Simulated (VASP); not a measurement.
**VASP 6.6.1 run: YHSe**

INCAR

```
IBRION = -1
LWAVE = .FALSE.
NBANDS = 16
ENCUT = 520
ISMEAR = -1
LCHARG = .FALSE.
LREAL = .FALSE.
SIGMA = 0.02
LASPH = .TRUE.
GGA = AM
ISIF = 2
PREC = Accurate
NSW = 0
EDIFF = 1E-7
NELM = 120
```

KPOINTS

```
KPOINTS created by Atomic Simulation Environment
0
Gamma
12 12 6
0 0 0
```

POSCAR

```
Y  H  Se
 1.0000000000000000
     3.8389301557713029   -0.0000000000000000    0.0000000000000000
    -1.9194650778856515    3.3246110382521001   -0.0000000000000000
     0.0000000000000000   -0.0000000000000000    3.9187510120253957
 Y   H   Se
   1   1   1
Cartesian
 -0.0000000000000000  0.0000000000000000 -0.0000000000000000
  0.0000000000000001  2.2164073588347333 -0.0000000000000000
  1.9194650778856515  1.1082036794173666  1.9593755060126978
```

The recommended PBE PAW datasets give the neutral cell 18 valence electrons.

Command

```
mpirun -np 1 vasp_std
```

OSZICAR

```
N       E                     dE             d eps       ncg     rms          rms(c)
DAV:   1     0.594515487210E+02    0.59452E+02   -0.88378E+03  2432   0.106E+03
DAV:   2    -0.157840879122E+02   -0.75236E+02   -0.72123E+02  3264   0.210E+02
DAV:   3    -0.189489050642E+02   -0.31648E+01   -0.31491E+01  3352   0.344E+01
DAV:   4    -0.190268712996E+02   -0.77966E-01   -0.77946E-01  3160   0.516E+00
DAV:   5    -0.190280692586E+02   -0.11980E-02   -0.11979E-02  3240   0.542E-01    0.281E+01
DAV:   6    -0.180453334642E+02    0.98274E+00   -0.12228E+00  2960   0.643E+00    0.203E+01
DAV:   7    -0.179318776805E+02    0.11346E+00   -0.11206E+00  3280   0.611E+00    0.483E+00
DAV:   8    -0.178963542060E+02    0.35523E-01   -0.31161E-01  2736   0.314E+00    0.349E-01
DAV:   9    -0.178928336257E+02    0.35206E-02   -0.20489E-02  2656   0.868E-01    0.225E-01
DAV:  10    -0.178927751323E+02    0.58493E-04   -0.15125E-03  3248   0.260E-01    0.222E-01
DAV:  11    -0.178927765565E+02   -0.14242E-05   -0.12274E-04  2904   0.872E-02    0.374E-02
DAV:  12    -0.178927643682E+02    0.12188E-04   -0.75487E-05  3144   0.486E-02    0.131E-02
DAV:  13    -0.178927645245E+02   -0.15632E-06   -0.42286E-06  2936   0.146E-02    0.572E-03
DAV:  14    -0.178927643483E+02    0.17613E-06   -0.51427E-07  3472   0.380E-03    0.260E-03
DAV:  15    -0.178927642153E+02    0.13308E-06   -0.11853E-07  2192   0.236E-03    0.691E-04
DAV:  16    -0.178927642336E+02   -0.18324E-07   -0.14104E-08  1520   0.806E-04
   1 F= -.17892764E+02 E0= -.17892764E+02  d E =-.873924E-14
```

From OUTCAR

```
k-points           NKPTS =     76   k-points in BZ     NKDIM =     76   number of bands    NBANDS=     16

   NELECT =      18.0000    total number of electrons

   dimension x,y,z NGX =    30 NGY =   30 NGZ =   30
   dimension x,y,z NGXF=    60 NGYF=   60 NGZF=   60

  energy-cutoff  :      520.00
  volume of cell :       50.01
      direct lattice vectors                 reciprocal lattice vectors
     3.838930156  0.000000000  0.000000000     0.260489240  0.150393533  0.000000000
    -1.919465078  3.324611038  0.000000000     0.000000000  0.300787066  0.000000000
     0.000000000  0.000000000  3.918751012     0.000000000  0.000000000  0.255183347

 k-points in reciprocal lattice and weights: KPOINTS created by Atomic Simulation Env
   0.00000000  0.00000000  0.00000000       0.001
   0.08333333  0.00000000  0.00000000       0.007
   0.16666667  0.00000000  0.00000000       0.007
   0.25000000  0.00000000  0.00000000       0.007
   0.33333333  0.00000000  0.00000000       0.007
   0.41666667  0.00000000  0.00000000       0.007
   0.50000000  0.00000000  0.00000000       0.003
   0.08333333  0.08333333  0.00000000       0.007
   ...

 E-fermi :   4.4138

 k-point     1 :       0.0000    0.0000    0.0000
  band No.  band energies     occupation
      1     -38.1367      2.00000
      2     -18.1646      2.00000
      3     -18.0633      2.00000
      4     -18.0633      2.00000
      5      -9.2777      2.00000
      6       0.3263      2.00000
      7       2.2195      2.00000
      8       2.3606      2.00000
      9       2.3606      2.00000
     10       5.3123      0.00000
     11       7.6796      0.00000
     12       7.6796      0.00000
     13       7.8972      0.00000
     14       7.8972      0.00000
     15      10.8212      0.00000
     16      12.9054      0.00000

 k-point     2 :       0.0833    0.0000    0.0000
  band No.  band energies     occupation
      1     -38.1352      2.00000
      2     -18.1617      2.00000
      3     -18.0865      2.00000
      4     -18.0677      2.00000
      5      -9.2193      2.00000
      6       0.2484      2.00000
      7       2.1630      2.00000
      8       2.1765      2.00000
      9       2.3749      2.00000
     10       5.7243      0.00000
     11       7.3084      0.00000
     12       7.6886      0.00000
     13       7.8462      0.00000
     14       7.9897      0.00000
     15      11.1722      0.00000
     16      12.8701      0.00000

 k-point     3 :       0.1667    0.0000    0.0000
  band No.  band energies     occupation
      1     -38.1312      2.00000
      2     -18.1537      2.00000
      3     -18.1488      2.00000
      4     -18.0797      2.00000
      5      -9.0572      2.00000
      6      -0.0424      2.00000
      7       1.9708      2.00000
      8       2.0185      2.00000
      9       2.4082      2.00000
     10       6.2790      0.00000
     11       6.9696      0.00000
     12       7.7131      0.00000
     13       7.7526      0.00000
     14       8.2034      0.00000
     15      11.5287      0.00000
     16      13.1830      0.00000

 ...

  Total       -0.8808482     -0.8808482     -1.1441880      0.0000000      0.0000000     -0.0000000
  in kB      -28.2171370    -28.2171370    -36.6529754      0.0000000      0.0000000     -0.0000000
  external PRESSURE =     -31.0290831 kB  Pullay stress =       0.0000000 kB

 POSITION                                       TOTAL-FORCE (eV/Angst)
 -----------------------------------------------------------------------------------
      0.00000      0.00000      0.00000        -0.000000     -0.000000      0.000000
      0.00000      2.21641      0.00000        -0.000000      0.000000      0.000000
      1.91947      1.10820      1.95938         0.000000      0.000000      0.000000
 -----------------------------------------------------------------------------------
    total drift:                               -0.000000      0.000000     -0.000000

  FREE ENERGIE OF THE ION-ELECTRON SYSTEM (eV)
  ---------------------------------------------------
  free  energy   TOTEN  =       -17.8927642336 eV

  energy  without entropy=      -17.8927642336  energy(sigma->0) =      -17.89276423
```

It converged. Results: gap between bands v and c on the k mesh 1.41 eV; least direct gap on the k mesh 1.78 eV; pressure -3.1 GPa. Band v is the last that the valence electrons fill when counted band by band, and c is the next.

On sound settings PBE gives a gap of 1.55 eV on its mesh and a pressure of 0.2 GPa for the intended cell.

The run took about 60 s on one core of a shared host (Intel Xeon Platinum 8488C) and held 0.24 GiB at most.
